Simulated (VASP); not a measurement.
# Formation energies of nickel silicides

How stable are these compounds against their elements: Ni3Si, NiSi, NiSi2 and Ni2Si?

Method: r2SCAN, spin-polarised from a ferromagnetic start; plane waves and PAW (Si, Ni), in the first sound run; inputs show where later runs differ, in VASP 6.6.1.

## 1. The starting structure

Symmetry: P6_3/mmc, No. 194, hexagonal system. The conventional cell has a = 3.836 Å, b = 3.836 Å, c = 4.948 Å, α = 90.00°, β = 90.00°, γ = 120.00°. Si has 11 Ni at 2.21 to 2.54 Å nearest. Ni has 8 Ni at 2.47 to 2.54 Å and 6 Si at 2.54 Å nearest. Ni has 5 Si at 2.21 to 2.47 Å and 6 Ni at 2.54 Å nearest. Farther neighbours are not listed.

As a file:

```xyz
6
Lattice="3.8360 0.0000 0.0000 -1.9180 3.3221 0.0000 0.0000 0.0000 4.9480" Properties=species:S:1:pos:R:3 pbc="T T T"
Si    0.0000    2.2147    3.7110
Si    1.9180    1.1074    1.2370
Ni    0.0000    0.0000    0.0000
Ni    0.0000    0.0000    2.4740
Ni    0.0000    2.2147    1.2370
Ni    1.9180    1.1074    3.7110
```

## 2. Relax the crystal, r2SCAN

One member in full, Ni2Si: cell and atoms relax.

This step took 2 runs in a row; the last is shown.

Level: r2SCAN, spin-polarised from a ferromagnetic start; plane waves and PAW (Si, Ni).

The input, INCAR:

```
SYSTEM = SiNi2
PREC = Accurate
ENCUT = 450
EDIFF = 1E-07
NELM = 120
ISMEAR = 1
SIGMA = 0.1
LREAL = .FALSE.
ALGO = Normal
METAGGA = R2SCAN
LASPH = .TRUE.
NBANDS = 36
ISPIN = 2
MAGMOM = 0 0 1 1 1 1
LMAXMIX = 4
LORBIT = 11
LWAVE = .FALSE.
LCHARG = .FALSE.
KPAR = 2
IBRION = 2
NSW = 40
ISIF = 3
EDIFFG = -0.01
POTIM = 0.4
```

The input, POSCAR:

```
SiNi2
1.0
    3.8717537414      0.0000000001      0.0000000000
   -1.9358768656      3.3530370987      0.0000000000
    0.0000000000      0.0000000000      4.9217213819
Si Ni
2 4
Direct
    0.3333333330      0.6666666670      0.7500000000
    0.6666666670      0.3333333330      0.2500000000
    0.0000000000      0.0000000000      0.0000000000
    0.0000000000      0.0000000000      0.5000000000
    0.3333333330      0.6666666670      0.2500000000
    0.6666666670      0.3333333330      0.7500000000
```

The input, KPOINTS:

```
Automatic mesh
0
Gamma
10 10 7
0 0 0
```

PAW data sets: Si and Ni (PBE family, release 64).

The run is started by

```bash
mpirun -np 2 vasp_std
```

Log:

```text
[banner, memory and clock lines left out]
running    2 mpi-ranks, on    1 nodes
[...]
|                                                                             |
|               ----> ADVICE to this user running VASP <----                  |
|                                                                             |
|     You enforced a specific xc type in the INCAR file but a different       |
|     [... a line on the potential file left out ...]
|     I HOPE YOU KNOW WHAT YOU ARE DOING!                                     |
|                                                                             |

 LDA part: xc-table for (None), standard interpolation
 POSCAR, INCAR and KPOINTS ok, starting setup
[...]
entering main loop
       N       E                     dE             d eps       ncg     rms          rms(c)
DAV:   1     0.277339273302E+03    0.27734E+03   -0.19329E+04  8160   0.161E+03
DAV:   2    -0.533273570687E+02   -0.33067E+03   -0.30932E+03  8088   0.337E+02
DAV:   3    -0.776462468862E+02   -0.24319E+02   -0.22900E+02  8688   0.114E+02
DAV:   4    -0.782266270991E+02   -0.58038E+00   -0.57796E+00  9168   0.170E+01
[...]
DAV:  20    -0.682558399214E+02   -0.20718E-06   -0.11148E-08  4544   0.112E-03    0.445E-04
DAV:  21    -0.682558400332E+02   -0.11184E-06   -0.57922E-09  4488   0.758E-04    0.230E-04
DAV:  22    -0.682558400324E+02    0.83128E-09   -0.13659E-09  4476   0.360E-04
   1 F= -.68255840E+02 E0= -.68256377E+02  d E =-.682558E+02  mag=    -0.0000
[...]
reached required accuracy - stopping structural energy minimisation
```

Wall time 4.2 min (2 MPI ranks of Intel Xeon 6975P-C (Granite Rapids), shared host); peak memory 0.57 GiB.

Lines that name or quote the potential files are left out of all logs, and their timing lines are given in words.

From OUTCAR (step 2):

```text
  Total        0.0258559      0.0258559     -0.0101047      0.0000000      0.0000000     -0.0000000
  in kB        0.6483460      0.6483460     -0.2533786      0.0000000      0.0000000     -0.0000000
  external PRESSURE =       0.3477711 kB  Pullay stress =       0.0000000 kB

 POSITION                                       TOTAL-FORCE (eV/Angst)
 -----------------------------------------------------------------------------------
      0.00000      2.23536      3.69129         0.000000     -0.000000      0.000000
      1.93588      1.11768      1.23043         0.000000     -0.000000      0.000000
      0.00000      0.00000      0.00000        -0.000000     -0.000000      0.000000
      0.00000      0.00000      2.46086        -0.000000     -0.000000      0.000000
      0.00000      2.23536      1.23043         0.000000     -0.000000      0.000000
      1.93588      1.11768      3.69129        -0.000000      0.000000      0.000000
 -----------------------------------------------------------------------------------
    total drift:                                0.000000     -0.000000      0.000000

  FREE ENERGIE OF THE ION-ELECTRON SYSTEM (eV)
  ---------------------------------------------------
  free  energy   TOTEN  =       -68.2558400324 eV

  energy  without entropy=      -68.2574504247  energy(sigma->0) =      -68.25637683

 reached required accuracy - stopping structural energy minimisation

 magnetization (x)
# of ion       s       p       d       tot
------------------------------------------
    1       -0.000  -0.000   0.000  -0.000
    2       -0.000  -0.000   0.000  -0.000
    3        0.000   0.000  -0.000  -0.000
    4        0.000   0.000  -0.000  -0.000
    5        0.000   0.000  -0.000  -0.000
    6        0.000   0.000  -0.000  -0.000
--------------------------------------------------
tot          0.000   0.000  -0.000  -0.000

[... 3 further parts left out ...]
[key lines of the parts left out:]
E-fermi :  11.3014
```

Numbers from this step:

| Item | Value |
| --- | --- |
| energy(sigma→0) of the program | -68.2564 eV |
| stress, compression positive | xx, yy, zz 0.06, 0.06, -0.03 GPa |
| volume | 63.894 Å³ |
| ionic steps | 1 |

## 3. Density of states, r2SCAN

Tetrahedra on a denser mesh give the density of states; the gap in the table is that of the relaxation mesh.

Level: r2SCAN, spin-polarised from a ferromagnetic start; plane waves and PAW (Si, Ni).

The input, INCAR:

```
SYSTEM = SiNi2
PREC = Accurate
ENCUT = 450
EDIFF = 1E-06
NELM = 100
ISMEAR = -5
SIGMA = 0.1
LREAL = .FALSE.
ALGO = Normal
METAGGA = R2SCAN
LASPH = .TRUE.
NBANDS = 46
ISPIN = 2
MAGMOM = 0 0 1 1 1 1
LMAXMIX = 4
LORBIT = 11
LWAVE = .FALSE.
LCHARG = .FALSE.
KPAR = 2
NEDOS = 2001
```

POSCAR is that of step 2.

The input, KPOINTS:

```
Automatic mesh
0
Gamma
14 14 10
0 0 0
```

The run is started by

```bash
mpirun -np 2 vasp_std
```

Log:

```text
[banner, memory and clock lines left out]
running    2 mpi-ranks, on    1 nodes
[...]
[... a notice as in an earlier step ...]

 LDA part: xc-table for (None), standard interpolation
 POSCAR, INCAR and KPOINTS ok, starting setup
[...]
entering main loop
       N       E                     dE             d eps       ncg     rms          rms(c)
DAV:   1     0.293996393893E+03    0.29400E+03   -0.17776E+04 27104   0.125E+03
DAV:   2    -0.435396041644E+02   -0.33754E+03   -0.30579E+03 26528   0.291E+02
DAV:   3    -0.773224101529E+02   -0.33783E+02   -0.30911E+02 28950   0.102E+02
DAV:   4    -0.782190726050E+02   -0.89666E+00   -0.89244E+00 30388   0.172E+01
[...]
DAV:  16    -0.682536318435E+02   -0.30309E-05   -0.49381E-06 30052   0.259E-02    0.674E-03
DAV:  17    -0.682536334630E+02   -0.16195E-05   -0.67223E-07 16408   0.120E-02    0.382E-03
DAV:  18    -0.682536337055E+02   -0.24250E-06   -0.38656E-07 15666   0.430E-03
   1 F= -.68253634E+02 E0= -.68253634E+02  d E =0.000000E+00  mag=     0.0001
|                                                                             |
|           W    W    AA    RRRRR   N    N  II  N    N   GGGG   !!!           |
|           W    W   A  A   R    R  NN   N  II  NN   N  G    G  !!!           |
|           W    W  A    A  R    R  N N  N  II  N N  N  G       !!!           |
|           W WW W  AAAAAA  RRRRR   N  N N  II  N  N N  G  GGG   !            |
|           WW  WW  A    A  R   R   N   NN  II  N   NN  G    G                |
|           W    W  A    A  R    R  N    N  II  N    N   GGGG   !!!           |
|                                                                             |
|     Tetrahedron method does not include variations of the Fermi             |
|     occupations, so forces and stress will be inaccurate. We suggest        |
|     using a different smearing scheme ISMEAR = 1 or 2 for metals in         |
|     relaxations.                                                            |
|                                                                             |
```

It took 11 min on 2 MPI ranks; peak memory 1.1 GiB; 23 min of CPU time.

OUTCAR, selected parts (step 3):

```text
  Total       -0.0014727     -0.0014727      0.0943229     -0.0000000      0.0000000      0.0000000
  in kB       -0.0369275     -0.0369275      2.3651818     -0.0000000      0.0000000      0.0000000
  external PRESSURE =       0.7637756 kB  Pullay stress =       0.0000000 kB

 POSITION                                       TOTAL-FORCE (eV/Angst)
 -----------------------------------------------------------------------------------
      0.00000      2.23536      3.69129         0.000000     -0.000000      0.000000
      1.93588      1.11768      1.23043        -0.000000     -0.000000      0.000000
      0.00000      0.00000      0.00000        -0.000000     -0.000000      0.000000
      0.00000      0.00000      2.46086        -0.000000     -0.000000      0.000000
      0.00000      2.23536      1.23043         0.000000      0.000000      0.000000
      1.93588      1.11768      3.69129         0.000000     -0.000000      0.000000
 -----------------------------------------------------------------------------------
    total drift:                                0.000000     -0.000000      0.000000

  FREE ENERGIE OF THE ION-ELECTRON SYSTEM (eV)
  ---------------------------------------------------
  free  energy   TOTEN  =       -68.2536337055 eV

  energy  without entropy=      -68.2536337055  energy(sigma->0) =      -68.25363371

 magnetization (x)
# of ion       s       p       d       tot
------------------------------------------
    1       -0.000   0.000   0.000   0.000
    2       -0.000   0.000   0.000   0.000
    3        0.000   0.000   0.000   0.000
    4        0.000   0.000   0.000   0.000
    5       -0.000  -0.000   0.000   0.000
    6       -0.000  -0.000   0.000   0.000
--------------------------------------------------
tot          0.000  -0.000   0.000   0.000

[... 1 part as in an earlier step ...]

[... 2 further parts left out ...]
[key lines of the parts left out:]
E-fermi :  11.3333
```

Read from the output:

- energy(sigma→0) of the program: -68.2536 eV

The run ends at a pressure of 0.08 GPa.

## 4. Reference Ni, r2SCAN

This step took 2 runs in a row; the last is shown.

Level: r2SCAN, spin-polarised from a ferromagnetic start (one magnetic atom a cell); plane waves and PAW (Ni).

System, named by how it was started: Ni. It takes space group Fm-3m (No. 225, cubic). Conventional cell: a = 3.479 Å, b = 3.479 Å, c = 3.479 Å, α = 90.00°, β = 90.00°, γ = 90.00°. Nearest to Ni lie 12 Ni at 2.46 Å.

The input, INCAR:

```
SYSTEM = Ni
PREC = Accurate
ENCUT = 450
EDIFF = 1E-07
NELM = 120
ISMEAR = 1
SIGMA = 0.15
LREAL = .FALSE.
ALGO = Normal
METAGGA = R2SCAN
LASPH = .TRUE.
NBANDS = 12
ISPIN = 2
MAGMOM = 0.7
LMAXMIX = 4
LORBIT = 11
LWAVE = .FALSE.
LCHARG = .FALSE.
KPAR = 2
IBRION = 2
NSW = 40
ISIF = 3
EDIFFG = -0.005
POTIM = 0.4
```

The input, POSCAR:

```
Ni
1.0
    0.0000000000      1.7393036803      1.7393036803
    1.7393036803      0.0000000000      1.7393036803
    1.7393036803      1.7393036803      0.0000000000
Ni
1
Direct
    0.0000000000      0.0000000000      0.0000000000
```

The input, KPOINTS:

```
Automatic mesh
0
Gamma
20 20 20
0 0 0
```

The projector-augmented-wave data sets are Ni (PBE family, release 64).

The run is started by

```bash
mpirun -np 2 vasp_std
```

Log:

```text
[banner, memory and clock lines left out]
running    2 mpi-ranks, on    1 nodes
[...]
[... a notice as in an earlier step ...]

 LDA part: xc-table for (None), standard interpolation
 POSCAR, INCAR and KPOINTS ok, starting setup
[...]
entering main loop
       N       E                     dE             d eps       ncg     rms          rms(c)
DAV:   1     0.223272552461E+02    0.22327E+02   -0.42361E+03 12700   0.998E+02
DAV:   2    -0.131402649187E+02   -0.35468E+02   -0.33282E+02 13008   0.169E+02
DAV:   3    -0.142667085628E+02   -0.11264E+01   -0.11167E+01 14248   0.340E+01
DAV:   4    -0.142758844285E+02   -0.91759E-02   -0.91734E-02 14328   0.273E+00
[...]
DAV:  15    -0.119420297061E+02    0.63958E-06   -0.73299E-08  9452   0.341E-03    0.946E-04
DAV:  16    -0.119420301985E+02   -0.49241E-06   -0.20093E-08  7128   0.140E-03    0.421E-04
DAV:  17    -0.119420302332E+02   -0.34716E-07   -0.35187E-09  6912   0.610E-04
   1 F= -.11942030E+02 E0= -.11941881E+02  d E =-.119420E+02  mag=     0.7286
[...]
reached required accuracy - stopping structural energy minimisation
```

It took 80 s on 2 MPI ranks; peak memory 0.29 GiB.

From OUTCAR (step 4):

```text
  Total       -0.0013447     -0.0013447     -0.0013447      0.0000000      0.0000000      0.0000000
  in kB       -0.2047300     -0.2047300     -0.2047300      0.0000000      0.0000000      0.0000000
  external PRESSURE =      -0.2047300 kB  Pullay stress =       0.0000000 kB

 POSITION                                       TOTAL-FORCE (eV/Angst)
 -----------------------------------------------------------------------------------
      0.00000      0.00000      0.00000         0.000000     -0.000000     -0.000000
 -----------------------------------------------------------------------------------
    total drift:                                0.000000      0.000000      0.000000

  FREE ENERGIE OF THE ION-ELECTRON SYSTEM (eV)
  ---------------------------------------------------
  free  energy   TOTEN  =       -11.9420302332 eV

  energy  without entropy=      -11.9415838808  energy(sigma->0) =      -11.94188145

 magnetization (x)
# of ion       s       p       d       tot
------------------------------------------
    1       -0.010  -0.043   0.800   0.747

[... 1 part as in an earlier step ...]

[... 3 further parts left out ...]
[key lines of the parts left out:]
E-fermi :   9.8020
```

Numbers from this step:

| Property | Result |
| --- | --- |
| energy(sigma→0) of the program | -11.9419 eV |
| stress, compression positive | xx, yy, zz -0.02, -0.02, -0.02 GPa |
| volume | 10.523 Å³ |
| ionic steps | 1 |

[end of part 1 of 2]

[Lines on the potential files, build, host, timing and source positions are cut from VASP's logs without a mark.]

[Logs are printed without paths, hosts, clocks, repeated set-up lines and the standing remarks that a program may print on its own settings, such as how far it seeks lower states.]

[Hosts, paths, dates, database ids (printed as entryN), source tags and the programs' standing remarks are cut or masked in the printed files.]

[In band tables of VASP the shares of atoms and orbitals are scaled to a sum of 1 inside the atoms' spheres.]
